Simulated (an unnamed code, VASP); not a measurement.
# CdSe: VASP beside the unnamed code

Aim: how closely do two programs agree when they are given the same cell, functional and k mesh?

Program: the unnamed code. Level of theory: plane waves, with VASP 6.6.1 beside it; band structure at r2SCAN-EpsX. Results are calculated unless marked as measured.

### 1. Set-up

Symmetry: F-43m, No. 216, cubic system. Conventional cell: a = 6.141 Å, b = 6.141 Å, c = 6.141 Å, α = 90.00°, β = 90.00°, γ = 90.00°. Nearest to Cd lie 4 Se at 2.66 Å. Nearest to Se lie 4 Cd at 2.66 Å. Farther neighbours and most contacts between anions are not listed.

### 2. The unnamed code: band structure, r2SCAN-EpsX

The unnamed code runs on its default PAW (the set named soft_2) files.

The same path points are solved in both programs, so levels can be compared one by one.

input.yaml reads:

```yaml
crystal:
  lattice:
    - [0.0, 3.0702711986, 3.0702711986]
    - [3.0702711986, 0.0, 3.0702711986]
    - [3.0702711986, 3.0702711986, 0.0]
  atoms:
    - { symbol: Cd, position: [0.0, 0.0, 0.0] }
    - { symbol: Se, position: [0.75, 0.75, 0.75] }
hamiltonian:
  xc: { exchange: r2scan, correlation: r2scan, exx: { coeff: 0.111 } }
  pseudopotentials: { kind: paw }
kpoints:
  mp_grid: { grid: [4, 4, 4] }
  band_path:
    path:
      - [0.0, 0.0, 0.0]
      - [0.5, 0.0, 0.5]
      - [0.5, 0.2, 0.7]
      - [0.4, 0.35, 0.75]
      - [0.15, 0.15, 0.3]
      - [0.2, 0.2, 0.2]
      - [0.55, 0.4, 0.55]
      - [0.6, 0.25, 0.65]
      - [0.5, 0.25, 0.75]
      - [0.5, 0.5, 0.5]
      - [0.375, 0.375, 0.75]
      - [0.5, 0.0, 0.5]
    npoints: 1
scf:
  occupations: { method: gaussian, width: 0.02 }
  n_extra_bands: 7
output:
  forces: true
  stress: true
  eigenvalues: true
```

On the command line:

```sh
$ dft run input.yaml --threads 4 --pin off --max-ram 9216MiB --backend cpu --events-out ev --progress --plain --runs-dir out
```

Numbers of over 12 decimals in the logs are rounded to 6 here.

What it wrote:

```text
Warning: output.stress: scf.convergence.dr2_threshold = 1e-7 eV (the SCF's general default) is looser than the 2e-10 eV advised for a printed stress (1e-10 eV for each atom of the cell: 2). What an SCF threshold leaves in a stress goes as its square root, and in the free energy as the threshold itself, and one threshold admits the most on a small cell: [figures from the program's tests cut] Set scf.convergence.dr2_threshold to 2e-10 eV or tighter. The threshold is an SCF's pass mark: one that does not reach it within its budget of iterations ends unconverged, or closes short of it on a stop that the run arms, and scf.convergence.dr2_threshold's page says what that costs each kind of run
Warning: output.stress: scf.exx.energy_threshold = 1e-6 eV is looser than the 2e-8 eV advised for a stress under a hybrid functional (1e-8 eV for each atom of the cell: 2). Every SCF of the exchange loop can meet its threshold on dr2 while the loop round them stops early: no threshold on dr2 bounds what that leaves in the stress. Set scf.exx.energy_threshold to 2e-8 eV or tighter. The threshold is the loop's pass mark: a loop that does not reach it within its budget of cycles ends unconverged, and scf.exx.energy_threshold's page has the law
scf.n_extra_bands = 7 over 18 filled bands (N_el = 36.0): the run solves 25 bands
Engine: dft, x86_64-unknown-linux-gnu
Pseudopotentials: kind: paw
Pseudopotential: Cd, paw, valence charge 20, recommended cutoff 500 eV (meta_gga), Cd.paw
Pseudopotential: Se, paw, valence charge 16, recommended cutoff 500 eV (meta_gga), Se.paw
Functional definition: unnamed
  parameter a_1 = 0.111
  exchange = (1 - a_1)*r2scan_x + a_1*exact_x
  correlation = r2scan_c
Crystal: 2 atoms, lattice volume = 57.884 Å³
Basis set: ecut = 500 eV, 1459 PW (Γ), exchange–correlation on 128×128×128 points (64 copies of the dense FFT grid, shifted against one another)
Bands: 25, of which v1, the nominal top of the filled ones, is band 18 counted from 1 (17 counted from 0)
Symmetry: 24 space group operations
Space group: F-43m (ITA 216), of the structure as read, at distance tolerance 3.9e-5 Å
k-points: 8 of 64 (time reversal used)
Non-local potential: Cd, projectors of the file, l = 0: 3, l = 1: 2, l = 2: 2, l = 3: 1
Non-local potential: Se, projectors of the file, l = 0: 2, l = 1: 2, l = 2: 3, l = 3: 1
PAW form: soft (Blöchl's): semilocal exchange-correlation on the pseudo side does not see the compensation charge
PAW frozen core: Cd, regenerated for the run's functional, and the local potential with it (the file was generated under x = pbe(κ = 0.804, μ = 0.219515), c = pbe(β = 0.066725))
PAW frozen core: Se, regenerated for the run's functional, and the local potential with it (the file was generated under x = pbe(κ = 0.804, μ = 0.219515), c = pbe(β = 0.066725))
PAW one-centre angular grid: Cd, 590 points (default); XC on 160 Gauss nodes
PAW one-centre angular grid: Se, 590 points (default); XC on 160 Gauss nodes
Initial density: superposition of atomic densities (neutral atoms: chi_scale 0, normalization atom), corrected by the library's trained network
Initial wavefunctions: pseudopotential atomic-orbital guess
Functional: x = r2scan, c = r2scan; τ floored in thin density (d = 2e-4 eV/Å³), warm-up for x = 0.889 r2scan + 0.111 exact, c = r2scan; τ floored in thin density (d = 2e-4 eV/Å³)
SCF iter   1: F=—  HF=-13747.788672 eV  |F-HF|=—  |Δ(HF+E_count)|=         —  Δρ=5.50e-3  dr2=1.24e-2  dr2_τ=1.58e-2  ethr=1.77e-3  ⟨swp⟩=11.9  Hψ=895  notcnv=0
preconditioner: auto → none  [insulator: Δε(μ)=1.037 eV  Ē_g=15.123 eV  σ=0.020 eV  W_gap=1.00  n_scr=14 (ndim 8)  ℏωp=20.7 eV  f_vac=0.216  D(μ)=0.00/eV (n_scr^D=0)]
SCF iter   2: F=—  HF=-13747.795790 eV  |F-HF|=—  |Δ(HF+E_count)|=   7.12e-3  Δρ=2.58e-3  dr2=1.53e-3  dr2_τ=4.78e-4  ethr=3.45e-5  ⟨swp⟩=5.6  Hψ=547  notcnv=0  defer=4
SCF iter   3: F=—  HF=-13747.796684 eV  |F-HF|=—  |Δ(HF+E_count)|=   8.94e-4  Δρ=9.57e-4  dr2=2.73e-4  dr2_τ=3.77e-5  ethr=4.25e-6  ⟨swp⟩=2.9  Hψ=403  notcnv=0  defer=2
iter 4 solved again at ethr=4.72e-8 eV; its pass at ethr=7.58e-7 eV (dr2=1.70e-5 eV) is discarded
SCF iter   4: F=-13747.796804 eV  HF=-13747.796818 eV  |F-HF|=1.33e-5  |Δ(HF+E_count)|=   1.34e-4  Δρ=1.91e-4  dr2=1.69e-5  dr2_τ=7.56e-7  ethr=4.72e-8  ⟨swp⟩=3.8  Hψ=853  notcnv=0  defer=2
SCF 1 stopped early in 4 iterations: F = -13747.796804 eV  dr2 = 1.69e-5
  greatest PAW one-centre occupation: 1.001 electrons in one spin orbital (limit 2), on the Cd atom at site 0 (counted from 0), in its partial waves of l = 1
Initial density: handed on by an earlier stage of this run
Initial wavefunctions: those handed on with the density
Functional: x = 0.889 r2scan + 0.111 exact, c = r2scan; τ floored in thin density (d = 2e-4 eV/Å³)
Frozen-core exchange: fock
SCF iter   1: F=—  HF=-13747.402037 eV  |F-HF|=—  |Δ(HF+E_count)|=         —  Δρ=1.76e-3  dr2=1.27e-3  dr2_τ=1.63e-4  ethr=4.71e-7  ⟨swp⟩=8.0  Hψ=864  notcnv=0
preconditioner: auto → none  [insulator: Δε(μ)=1.617 eV  Ē_g=16.192 eV  σ=0.020 eV  W_gap=1.00  n_scr=14 (ndim 8)  ℏωp=20.7 eV  f_vac=0.216  D(μ)=0.00/eV (n_scr^D=0)]
SCF iter   2: F=—  HF=-13747.401655 eV  |F-HF|=—  |Δ(HF+E_count)|=   3.82e-4  Δρ=4.57e-4  dr2=7.93e-5  dr2_τ=1.99e-6  ethr=4.71e-7  ⟨swp⟩=4.0  Hψ=611  notcnv=0
SCF iter   3: F=—  HF=-13747.402220 eV  |F-HF|=—  |Δ(HF+E_count)|=   5.65e-4  Δρ=2.54e-4  dr2=1.86e-5  dr2_τ=6.64e-7  ethr=1.34e-7  ⟨swp⟩=4.2  Hψ=472  notcnv=0  defer=1
SCF iter   4: F=—  HF=-13747.402222 eV  |F-HF|=—  |Δ(HF+E_count)|=   2.59e-6  Δρ=7.48e-5  dr2=1.70e-6  dr2_τ=9.66e-8  ethr=5.06e-8  ⟨swp⟩=3.0  Hψ=374  notcnv=0
SCF iter   5: F=-13747.402223 eV  HF=-13747.402223 eV  |F-HF|=3.25e-8  |Δ(HF+E_count)|=   9.20e-7  Δρ=1.32e-5  dr2=4.08e-7  dr2_τ=4.52e-9  ethr=3.75e-9  ⟨swp⟩=3.6  Hψ=470  notcnv=0  defer=2
SCF 2 stopped early in 5 iterations: F = -13747.402223 eV  dr2 = 4.08e-7
  greatest PAW one-centre occupation: 1.002 electrons in one spin orbital (limit 2), on the Cd atom at site 0 (counted from 0), in its partial waves of l = 1
hybrid outer 1: dexx = +5.612e-4 eV, tail = 1.87e-6 eV
Frozen-core exchange: fock
SCF iter   1: F=—  HF=-13747.402242 eV  |F-HF|=—  |Δ(HF+E_count)|=         —  Δρ=1.98e-5  dr2=1.62e-7  dr2_τ=9.30e-9  ethr=2.60e-8  ⟨swp⟩=7.1  Hψ=490  notcnv=0
preconditioner: auto → none  [insulator: Δε(μ)=1.631 eV  Ē_g=16.172 eV  σ=0.020 eV  W_gap=1.00  n_scr=14 (ndim 8)  ℏωp=20.7 eV  f_vac=0.215  D(μ)=0.00/eV (n_scr^D=0)]
SCF iter   2: F=-13747.402242 eV  HF=-13747.402242 eV  |F-HF|=8.73e-11  |Δ(HF+E_count)|=   4.45e-9  Δρ=2.43e-6  dr2=5.98e-9  dr2_τ=5.58e-10  ethr=4.27e-10  ⟨swp⟩=3.8  Hψ=443  notcnv=0
SCF 3 converged in 2 iterations: F = -13747.402242 eV  dr2 = 5.98e-9
  Residual-converged pass: ⟨swp⟩=3.0  Hψ=449  notcnv=0  max |occ|·‖R‖ = 2.4e-6 eV (tolerance 2.4e-6 eV)  dr2=6.04e-9  dr2_τ=5.51e-10  dr2_onsite=6.43e-10  max |Δocc| = 0.0e0
hybrid outer 2: dexx = +3.745e-8 eV, tail = 1.46e-8 eV, Δε = 9.95e-4 eV (about 1.11e-4 eV left of the loop's levels)
NSCF: frozen V_eff on 12 k-points
hybrid SCF converged: 2 outer / 7 inner (+4 warm-up), last move |dexx| = 3.75e-8 eV, tail = 1.46e-8 eV
Stability not checked: this state was not tested for a lower state beside it, because the functional holds exact exchange (a hybrid, or Hartree-Fock), whose exchange loop this test does not read (fock_operator; see scf.lower_state_search)
Free energy (F): -13747.402242 eV
Frozen-core exchange: fock
Harris-Foulkes:  -13747.402242 eV  (|F-HF|=8.73e-11)
Internal energy: -13747.402242 eV  (E = F + TS)
E sigma→0 (E₀):  -13747.402242 eV
Fermi energy:    7.242581 eV
--- Per-component energies (eV) ---
  E_band       = -987.694995
  E_kinetic    = 624.458048
  E_local      = -6447.278336  (includes V_loc(G=0)·N_el)
  E_nonlocal   = -560.893532
  E_hartree    = 3064.740158
  E_xc         = -239.758730
  E_vxc        = -314.235316  (∫ρ·V_xc dr)
  E_exx        = -76.186639  (= α·E_x^exact, valence–valence)
  E_paw        = -5981.468202  (= ΣΔE_a)
  E_vpaw       = -286.114311  (= ΣTr[D̂ρ^β])
  E_aug_tail   = -0.000203  (compensation charges beyond the density's cutoff)
  E_vtau       = 19.258441  (kinetic-family band-sum trace: ∫τ·v_τ [+ j·A + Jᵃ·Aᵃ] dr)
  E_ewald      = -4128.286353
  E_core_change = -2.728454  (= ΣΔE_core)
  E_smearing   = -0.000000  (= −TS)
  E_closure    = 0.000000  (closes the sum)
  Σ components = -13747.402242   (vs F -13747.402242, Δ=0.00e0)
--- Forces (eV/Å), atoms counted from 1 ---
  atom   1  Cd    -0.00000000     0.00000000     0.00000000
  atom   2  Se     0.00000000    -0.00000000    -0.00000000
  max |Σ_I F_I| component: 1.02e-16 eV/Å
--- Stress (GPa, compression-positive) ---
       -0.309243       0.000000      -0.000000
       -0.000000      -0.309243       0.000000
       -0.000000       0.000000      -0.309243
  P = ⅓ Tr σ = -0.3092 GPa (-3.092 kbar)
--- Band table (eV; the first three rows and the last of 8) ---
  k-point 0: bands = [... 14 lower, -1.9029, 6.4269, 6.4269, 6.4269, 8.0580, 13.5897, 13.5897, 13.5897, ... 3 higher]
  k-point 1: bands = [... 14 lower, -1.9009, 3.7916, 6.0318, 6.0318, 9.7650, 13.4709, 14.0998, 14.0998, ... 3 higher]
  k-point 2: bands = [... 14 lower, -1.5984, 2.0235, 5.6847, 5.6847, 9.9010, 14.0335, 14.0335, 14.8482, ... 3 higher]
  k-point 7: bands = [... 14 lower, -1.4097, 2.4662, 4.1665, 4.2476, 12.5632, 12.5987, 14.1246, 15.0923, ... 3 higher]
```

It took 16 s on 4 threads of INTEL XEON PLATINUM 8581C at 2.30GHz (Emerald Rapids), shared host; peak memory 1.1 GiB.

### 3. VASP: band structure, r2SCAN-EpsX

The same cell, functional, mesh and smearing now go to VASP, with its own data sets and cutoff.

Lines of VASP's logs that name or quote its potential files are left out.

INCAR reads:

```
SYSTEM = CdSe
PREC = Accurate
ENCUT = 400
EDIFF = 1E-06
NELM = 100
ISMEAR = 0
SIGMA = 0.02
LREAL = .FALSE.
ALGO = Normal
LHFCALC = .TRUE.
AEXX = 0.111
METAGGA = R2SCAN
LASPH = .TRUE.
NBANDS = 15
PRECFOCK = Fast
HFRCUT = -1
LORBIT = 11
LWAVE = .FALSE.
LCHARG = .FALSE.
KPAR = 4
```

POSCAR reads:

```
CdSe
1.0
    0.0000000000      3.0702711986      3.0702711986
    3.0702711986      0.0000000000      3.0702711986
    3.0702711986      3.0702711986      0.0000000000
Cd Se
1 1
Direct
    0.0000000000      0.0000000000      0.0000000000
    0.7500000000      0.7500000000      0.7500000000
```

KPOINTS reads:

```
Automatic mesh
0
Gamma
4 4 4
0 0 0
```

KPOINTS_OPT reads:

```
Line mode
6
Line-mode
Reciprocal
  0.00000000   0.00000000   0.00000000 GAMMA
  0.50000000   0.00000000   0.50000000 X

  0.50000000   0.00000000   0.50000000 X
  0.50000000   0.25000000   0.75000000 W

  0.50000000   0.25000000   0.75000000 W
  0.37500000   0.37500000   0.75000000 K

  0.37500000   0.37500000   0.75000000 K
  0.00000000   0.00000000   0.00000000 GAMMA

  0.00000000   0.00000000   0.00000000 GAMMA
  0.50000000   0.50000000   0.50000000 L

  0.50000000   0.50000000   0.50000000 L
  0.62500000   0.25000000   0.62500000 U

  0.62500000   0.25000000   0.62500000 U
  0.50000000   0.25000000   0.75000000 W

  0.50000000   0.25000000   0.75000000 W
  0.50000000   0.50000000   0.50000000 L

  0.50000000   0.50000000   0.50000000 L
  0.37500000   0.37500000   0.75000000 K

  0.62500000   0.25000000   0.62500000 U
  0.50000000   0.00000000   0.50000000 X
```

The projector-augmented-wave data sets are Cd and Se (PBE family, release 64).

On the command line:

```sh
$ mpirun -np 4 vasp_std
```

What it wrote:

```text
[banner, memory and clock lines left out]
running    4 mpi-ranks, on    1 nodes
 distrk:  each k-point on    1 cores,    4 groups
 distr:  one band on    1 cores,    1 groups

 POSCAR found type information on POSCAR CdSe
 POSCAR found :  2 types and       2 ions
|                                                                             |
|               ----> ADVICE to this user running VASP <----                  |
|                                                                             |
|     You enforced a specific xc type in the INCAR file but a different       |
|     [... a line on the potential file left out ...]
|     I HOPE YOU KNOW WHAT YOU ARE DOING!                                     |
|                                                                             |

 LDA part: xc-table for (None), standard interpolation
 found WAVECAR, reading the header
 POSCAR, INCAR and KPOINTS ok, starting setup
 FFT: planning ... GRIDC
 FFT: planning ... GRID_SOFT
 FFT: planning ... GRID
 HFRCUT set to (new)   9.598806
 reading WAVECAR
 the WAVECAR file was read successfully
 initial charge from wavefunction
 entering main loop
       N       E                     dE             d eps       ncg     rms          rms(c)
DAV:   1    -0.334283423736E+02   -0.33428E+02   -0.44906E-01   240   0.636E+00    0.204E+00
DAV:   2    -0.334278225233E+02    0.51985E-03   -0.29258E-02   275   0.211E+00    0.105E+00
DAV:   3    -0.334274860512E+02    0.33647E-03   -0.29340E-03   268   0.599E-01    0.598E-01
DAV:   4    -0.334275931782E+02   -0.10713E-03   -0.51234E-04   254   0.215E-01    0.356E-01
DAV:   5    -0.334276636205E+02   -0.70442E-04   -0.10229E-04   289   0.926E-02    0.210E-01
DAV:   6    -0.334276940125E+02   -0.30392E-04   -0.22267E-05   268   0.461E-02    0.123E-01
DAV:   7    -0.334277059681E+02   -0.11956E-04   -0.76920E-06   275   0.273E-02    0.721E-02
DAV:   8    -0.334277104075E+02   -0.44394E-05   -0.31027E-06   275   0.172E-02    0.420E-02
DAV:   9    -0.334277118642E+02   -0.14567E-05   -0.12793E-06   211   0.110E-02    0.247E-02
DAV:  10    -0.334277121995E+02   -0.33526E-06   -0.65867E-07   176   0.808E-03
   1 F= -.33427712E+02 E0= -.33427712E+02  d E =-.340592E-22
 Start KPOINTS_OPT (optional k-point list driver)
k-point batch [1-8\60]
       N       E                     dE             ncg
DAV:   1    -0.319218098862E+02   -0.28231E+04      240
DAV:   2    -0.910587757068E+03   -0.87867E+03      268
DAV:   3    -0.948506091365E+03   -0.37918E+02      289
DAV:   4    -0.948791297633E+03   -0.28521E+00      338
DAV:   5    -0.948792518924E+03   -0.12213E-02      331
DAV:   6    -0.948792530058E+03   -0.11134E-04      324
DAV:   7    -0.948792530205E+03   -0.14743E-06      246
[...]
k-point batch [57-60\60]
       N       E                     dE             ncg
DAV:   1     0.206268115908E+04   -0.20488E+04      120
DAV:   2     0.163105500201E+04   -0.43163E+03      141
DAV:   3     0.161240233515E+04   -0.18653E+02      141
DAV:   4     0.161227255973E+04   -0.12978E+00      162
DAV:   5     0.161227195968E+04   -0.60005E-03      176
DAV:   6     0.161227195474E+04   -0.49370E-05      169
DAV:   7     0.161227195468E+04   -0.59584E-07      123
```

[end of part 1 of 2]

[Lines on the potential files, build, host, timing and source positions are cut from VASP's logs without a mark.]

[Logs are printed without paths, hosts, clocks, repeated set-up lines and the standing remarks that a program may print on its own settings, such as how far it seeks lower states.]

[Hosts, paths, dates, database ids (printed as entryN), source tags and the programs' standing remarks are cut or masked in the printed files.]
